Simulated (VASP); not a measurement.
# MnCdS2 in VASP: reference runs

Aim: a first look at MnCdS2 with PBE, on the cell as given.

All numbers are computed with VASP 6.6.1; they aren't measurements. Logs are shortened: lines on timing, memory, paths and dates and some standing lists are left out, and cuts for length are marked.

### Step 1. The cell of the first run

The cell holds a slab with vacuum, 8 atoms: a = 4.081 Å, b = 4.081 Å, c = 25.679 Å, α = 90.00°, β = 90.00°, γ = 120.00°.

### Step 2. Single point, PBE, collinear spin, ferromagnetic start (the (0 0 1) slab of MnCdS2, cut from the database cell, not relaxed)

INCAR reads:

```
PREC = Accurate
ENCUT = 520
EDIFF = 1E-7
ISMEAR = -1
SIGMA = 0.05
LREAL = F
LASPH = T
NELM = 150
ALGO = Normal
ISIF = 2
LWAVE = F
LCHARG = F
ISPIN = 2
MAGMOM = 0 0 0 0 0 0 4 4
LORBIT = 11
LMAXMIX = 4
LDIPOL = T
IDIPOL = 3
DIPOL = 0.5 0.5 0.502
GGA = PE
NBANDS = 51
```

KPOINTS reads:

```
regular mesh
0
Gamma
  8 8 1
```

POSCAR reads:

```
MnCdS2
1.0
    4.0810996571      0.0000000000      0.0000000000
   -2.0405498285      3.5343359784      0.0000000000
    0.0000000000      0.0000000000     25.6789247244
Cd S Mn
2 4 2
Direct
    0.6666666700      0.3333333400      0.2920683043
    0.6666666700      0.3333333400      0.5495680606
    0.0000000000      0.0000000000      0.3281199800
    0.6666666700      0.3333333400      0.4504319394
    0.0000000000      0.0000000000      0.5856197363
    0.6666666700      0.3333333400      0.7079316957
    0.0000000000      0.0000000000      0.4222999828
    0.0000000000      0.0000000000      0.6797997392
```

Potentials or basis: VASP PAW PBE potentials, release 64 (Cd, S, Mn_pv).

The run is started by

```
cat potpaw_PBE.64/Cd/POTCAR potpaw_PBE.64/S/POTCAR potpaw_PBE.64/Mn_pv/POTCAR > POTCAR
mpirun -np 1 vasp_std > vasp.out
```

OUTCAR:

```text
PREC = Accurate
   ENCUT = 520
   EDIFF = 1E-7
   ISMEAR = -1
   LREAL = F
   LASPH = T
   NELM = 150
   ISIF = 2
   ISPIN = 2
   LORBIT = 11
   GGA = PE

 ion  position               nearest neighbor table
   1  0.667  0.333  0.292-   3 2.53   3 2.53   3 2.53
   2  0.667  0.333  0.550-   5 2.53   5 2.53   5 2.53   4 2.55
   3  0.000  0.000  0.328-   7 2.42   1 2.53   1 2.53   1 2.53
   4  0.667  0.333  0.450-   7 2.46   7 2.46   7 2.46   2 2.55
   5  0.000  0.000  0.586-   8 2.42   2 2.53   2 2.53   2 2.53
   6  0.667  0.333  0.708-   8 2.46   8 2.46   8 2.46
   7  0.000  0.000  0.422-   3 2.42   4 2.46   4 2.46   4 2.46
   8  0.000  0.000  0.680-   5 2.42   6 2.46   6 2.46   6 2.46

  LATTYP: Found a hexagonal cell.
 ALAT       =     4.0810996571
 C/A-ratio  =     6.2921582127

  Lattice vectors:

 A1 = (   4.0810996571,   0.0000000000,   0.0000000000)
 A2 = (  -2.0405498285,   3.5343359784,   0.0000000000)
 A3 = (   0.0000000000,   0.0000000000,  25.6789247244)

Analysis of symmetry for initial positions (statically):
=====================================================================
 Subroutine PRICEL returns:
 Original cell was already a primitive cell.

 Routine SETGRP: Setting up the symmetry group for a
 hexagonal supercell.

 Subroutine GETGRP returns: Found  6 space group operations
 (whereof  6 operations were pure point group operations)
 out of a pool of 24 trial point group operations.

The static configuration has the point symmetry C_3v.

Analysis of symmetry for dynamics (positions and initial velocities):
=====================================================================
 Subroutine PRICEL returns:
 Original cell was already a primitive cell.

 Routine SETGRP: Setting up the symmetry group for a
 hexagonal supercell.

 Subroutine GETGRP returns: Found  6 space group operations
 (whereof  6 operations were pure point group operations)
 out of a pool of 24 trial point group operations.

The dynamic configuration has the point symmetry C_3v.

Analysis of structural, dynamic, and magnetic symmetry:
=====================================================================
 Subroutine PRICEL returns:
 Original cell was already a primitive cell.

 Routine SETGRP: Setting up the symmetry group for a
 hexagonal supercell.

 Subroutine GETGRP returns: Found  6 space group operations
 (whereof  6 operations were pure point group operations)
 out of a pool of 24 trial point group operations.

The overall configuration has the point symmetry C_3v.

 Subroutine INISYM returns: Found  6 space group operations
 (whereof  6 operations are pure point group operations),
 and found     1 'primitive' translations

----------------------------------------------------------------------------------------

                                     Primitive cell

  volume of cell :     370.3922

  direct lattice vectors                    reciprocal lattice vectors
     4.081099657  0.000000000  0.000000000     0.245031997  0.141469290  0.000000000
    -2.040549829  3.534335978  0.000000000     0.000000000  0.282938579  0.000000000
     0.000000000  0.000000000 25.678924724     0.000000000  0.000000000  0.038942441

  length of vectors
     4.081099657  4.081099657 25.678924724     0.282938579  0.282938579  0.038942441

  position of ions in fractional coordinates (direct lattice)
     0.666666670  0.333333340  0.292068304
     0.666666670  0.333333340  0.549568061
     0.000000000  0.000000000  0.328119980
     0.666666670  0.333333340  0.450431939
     0.000000000  0.000000000  0.585619736
     0.666666670  0.333333340  0.707931696
     0.000000000  0.000000000  0.422299983
     0.000000000  0.000000000  0.679799739

  ion indices of the primitive-cell ions
   primitive index   ion index
                 1           1
                 2           2
                 3           3
                 4           4
                 5           5
[... 47 lines left out ...]
   ions per type =               2   4   2
   NGX,Y,Z   is equivalent  to a cutoff of  12.22, 12.22, 12.43 a.u.
   NGXF,Y,Z  is equivalent  to a cutoff of  24.44, 24.44, 24.86 a.u.
 SYSTEM =  unknown system
   PREC   = accura    normal or accurate (medium, high low for compatibility)
   ISTART =      0    job   : 0-new  1-cont  2-samecut
   ICHARG =      2    charge: 1-file 2-atom 10-const
   ISPIN  =      2    spin polarized calculation?
   LNONCOLLINEAR =      F non collinear calculations
   LSORBIT =      F    spin-orbit coupling
   LASPH  =      T    aspherical Exc in radial PAW
   ENCUT  =  520.0 eV  38.22 Ry    6.18 a.u.   7.59  7.59 47.75*2*pi/ulx,y,z
   NELM   =    150;   NELMIN=  2; NELMDL= -5     # of ELM steps
   EDIFF  = 0.1E-06   stopping-criterion for ELM
   LREAL  =      F    real-space projection
   EDIFFG = 0.1E-05   stopping-criterion for IOM
   NSW    =      0    number of steps for IOM
   IBRION =     -1    ionic relax: 0-MD 1-quasi-New 2-CG
   NFREE  =      0    steps in history (QN), initial steepest desc. (CG)
   ISIF   =      2    stress and relaxation
   ISYM   =      2    0-nonsym 1-usesym 2-fastsym
   POTIM  = 0.5000    time-step for ionic-motion
   TEBEG  =    0.0;   TEEND  =   0.0 temperature during run
   PSTRESS=    0.0 pullay stress
   NELECT =      74.0000    total number of electrons
   NUPDOWN=      -1.0000    fix difference up-down
   EMIN   =  10.00;   EMAX   =-10.00  energy-range for DOS
   EFERMI =   0.00;   METHOD = LEGACY
   ISMEAR =    -1;   SIGMA  =   0.05  broadening in eV -4-tet -1-fermi 0-gaus
   EFERMI_NEDOS =   21; number of points for ismear=-14 and -15
   IALGO  =     38    algorithm
   IMIX   =      4    mixing-type and parameters
     AMIX     =   0.40;   BMIX     =  1.00
     AMIX_MAG =   1.60;   BMIX_MAG =  1.00
  volume/ion in A,a.u.               =      46.30       312.44
  Fermi-wavevector in a.u.,A,eV,Ry     =   0.957043  1.808549 12.462002  0.915931
  Thomas-Fermi vector in A             =   2.086026
   LORBIT       =     11    0 simple, 1 ext, 2 COOP (PROOUT), +10 PAW based schemes
   GGA     = PE    functional components
   LHFCALC =     F    Hartree Fock is set to
   AEXX    =    0.0000 exact exchange contribution
   IVDW    =     0    specifies the selected vdW correction
   LEPSILON=     F    determine dielectric tensor
   LRPA    =     F    only Hartree local field effects (RPA)
 spin polarized calculation
  energy-cutoff  :      520.00
  volume of cell :      370.39
 maximum number of plane-waves:     10027
   NGX = 15   NGY = 15   NGZ = 95

 dipolmoment           0.000000      0.000000     -0.072829 electrons x Angstroem

 number of electron      74.0000054 magnetization       9.2012268

 dipolmoment           0.000000      0.000000      0.219103 electrons x Angstroem

 Free energy of the ion-electron system (eV)
  ---------------------------------------------------
  ext. energy  EPLUGINS =         0.00000000
  ---------------------------------------------------
  free energy    TOTEN  =       -39.19270569 eV

  energy without entropy =      -39.16546859  energy(sigma->0) =      -39.17908714

 E-fermi :  -0.6723     XC(G=0):  -5.2448

 val. band max:       -0.7683711479   @ k =   0.2500   0.0000   0.0000
 cond. band min:      -0.6623737623   @ k =   0.5000   0.0000   0.0000
 fundamental gap:      0.1059973856
 Fermi energy:        -0.6722939881

 spin component 1

 k-point     1 :       0.0000    0.0000    0.0000
  band No.  band energies     occupation
      1     -51.4138      1.00000
      2     -51.4125      1.00000
      3     -51.4125      1.00000
      4     -50.8566      1.00000
      5     -50.8566      1.00000
      6     -50.8124      1.00000
[... 509 lines left out ...]
     48       4.2306      0.00000
     49       4.4191      0.00000
 Fermi energy:        -0.6722939881

 spin component 2

 k-point     1 :       0.0000    0.0000    0.0000
  band No.  band energies     occupation
      1     -46.9306      1.00000
      2     -46.8628      1.00000
      3     -46.8628      1.00000
      4     -46.4676      1.00000
      5     -46.4676      1.00000
      6     -46.3751      1.00000
[... 509 lines left out ...]
     48       4.4507      0.00000
     49       5.0093      0.00000
 [bands above 49 left out]

------------------------ aborting loop because EDIFF is reached ----------------------------------------

 vacuum level on the upper side and lower side of the slab       (xc-potential included)         1.240        -1.481

  FORCE on cell =-STRESS in cart. coord.  units (eV):
  Direction    XX          YY          ZZ          XY          YZ          ZX
  --------------------------------------------------------------------------------------
  -------------------------------------------------------------------------------------
  Total       -1.6908841     -1.6908841      0.1519093     -0.0000000      0.0000000     -0.0000000
  in kB       -7.3141281     -7.3141281      0.6571025     -0.0000000      0.0000000     -0.0000000
  external PRESSURE =      -4.6570512 kB  Pullay stress =       0.0000000 kB

 VOLUME and BASIS-vectors are now :
 -----------------------------------------------------------------------------
  energy-cutoff  :      520.00
  volume of cell :      370.39
      direct lattice vectors                 reciprocal lattice vectors
     4.081099657  0.000000000  0.000000000     0.245031997  0.141469290  0.000000000
    -2.040549829  3.534335978  0.000000000     0.000000000  0.282938579  0.000000000
     0.000000000  0.000000000 25.678924724     0.000000000  0.000000000  0.038942441

 POSITION                                       TOTAL-FORCE (eV/Angst)
 -----------------------------------------------------------------------------------
      2.04055      1.17811      7.50000         0.000000     -0.000000      0.081187
      2.04055      1.17811     14.11232         0.000000      0.000000      0.336246
      0.00000      0.00000      8.42577         0.000000      0.000000     -0.056590
      2.04055      1.17811     11.56661        -0.000000     -0.000000     -0.502633
      0.00000      0.00000     15.03809         0.000000      0.000000     -0.056572
      2.04055      1.17811     18.17892        -0.000000      0.000000     -0.524522
      0.00000      0.00000     10.84421        -0.000000      0.000000      0.167983
      0.00000      0.00000     17.45653         0.000000      0.000000      0.554901
 -----------------------------------------------------------------------------------
    total drift:                                0.000001     -0.000038     -0.001192

  FREE ENERGIE OF THE ION-ELECTRON SYSTEM (eV)
  ---------------------------------------------------
  free  energy   TOTEN  =       -39.1927056937 eV

  energy  without entropy=      -39.1654685888  energy(sigma->0) =      -39.17908714

 vacuum level on the upper side and lower side of the slab         5.367         2.607

 total charge

# of ion       s       p       d       tot
------------------------------------------
    1        0.474   0.254   9.553  10.280
    2        0.427   0.318   9.563  10.308
    3        1.342   2.380   0.000   3.721
    4        1.318   2.418   0.000   3.736
    5        1.326   2.403   0.000   3.729
    6        1.331   2.351   0.000   3.683
    7        0.253   6.191   4.913  11.357
    8        0.259   6.190   4.864  11.313
--------------------------------------------------
tot          6.730  22.504  28.893  58.127

 magnetization (x)

# of ion       s       p       d       tot
------------------------------------------
    1       -0.027  -0.004   0.002  -0.028
    2        0.012   0.011   0.005   0.028
    3       -0.004  -0.027   0.000  -0.031
    4        0.009   0.052   0.000   0.061
    5        0.007   0.019   0.000   0.027
    6        0.005  -0.020   0.000  -0.015
    7        0.041   0.052   4.166   4.259
    8        0.043   0.047   4.030   4.120
--------------------------------------------------
tot          0.087   0.130   8.203   8.419
```

Wall time 16 min (1 thread of Intel Xeon 6975P-C (Granite Rapids), shared host); peak memory 0.72 GiB.

Results:

| Quantity | Value |
| --- | --- |
| Free energy | -39.1927 eV |
| Largest force | 0.555 eV/Å |
| Band gap on the k mesh | none (metal or under the smearing width) |
| Net moment | 9.20 μB per cell |
| Site moments | Cd -0.03, +0.03; S -0.03, +0.06, +0.03, -0.01; Mn +4.26, +4.12 μB |
| Valence electrons inside the program's atomic spheres | Cd 10.28, 10.31; S 3.72, 3.74, 3.73, 3.68; Mn 11.36, 11.31 |

Forces in eV/Å, atoms in the order of the input:
```
Cd   0.000  0.000  0.081
Cd   0.000  0.000  0.336
S    0.000  0.000 -0.057
S    0.000  0.000 -0.503
S    0.000  0.000 -0.057
S    0.000  0.000 -0.525
Mn   0.000  0.000  0.168
Mn   0.000  0.000  0.555
```

Caveat: semilocal functionals often make such compounds metallic where correlation or magnetic order opens a gap, which also shifts bond lengths; only a ferromagnetic start was run, and an antiferromagnetic order may lie lower in energy.
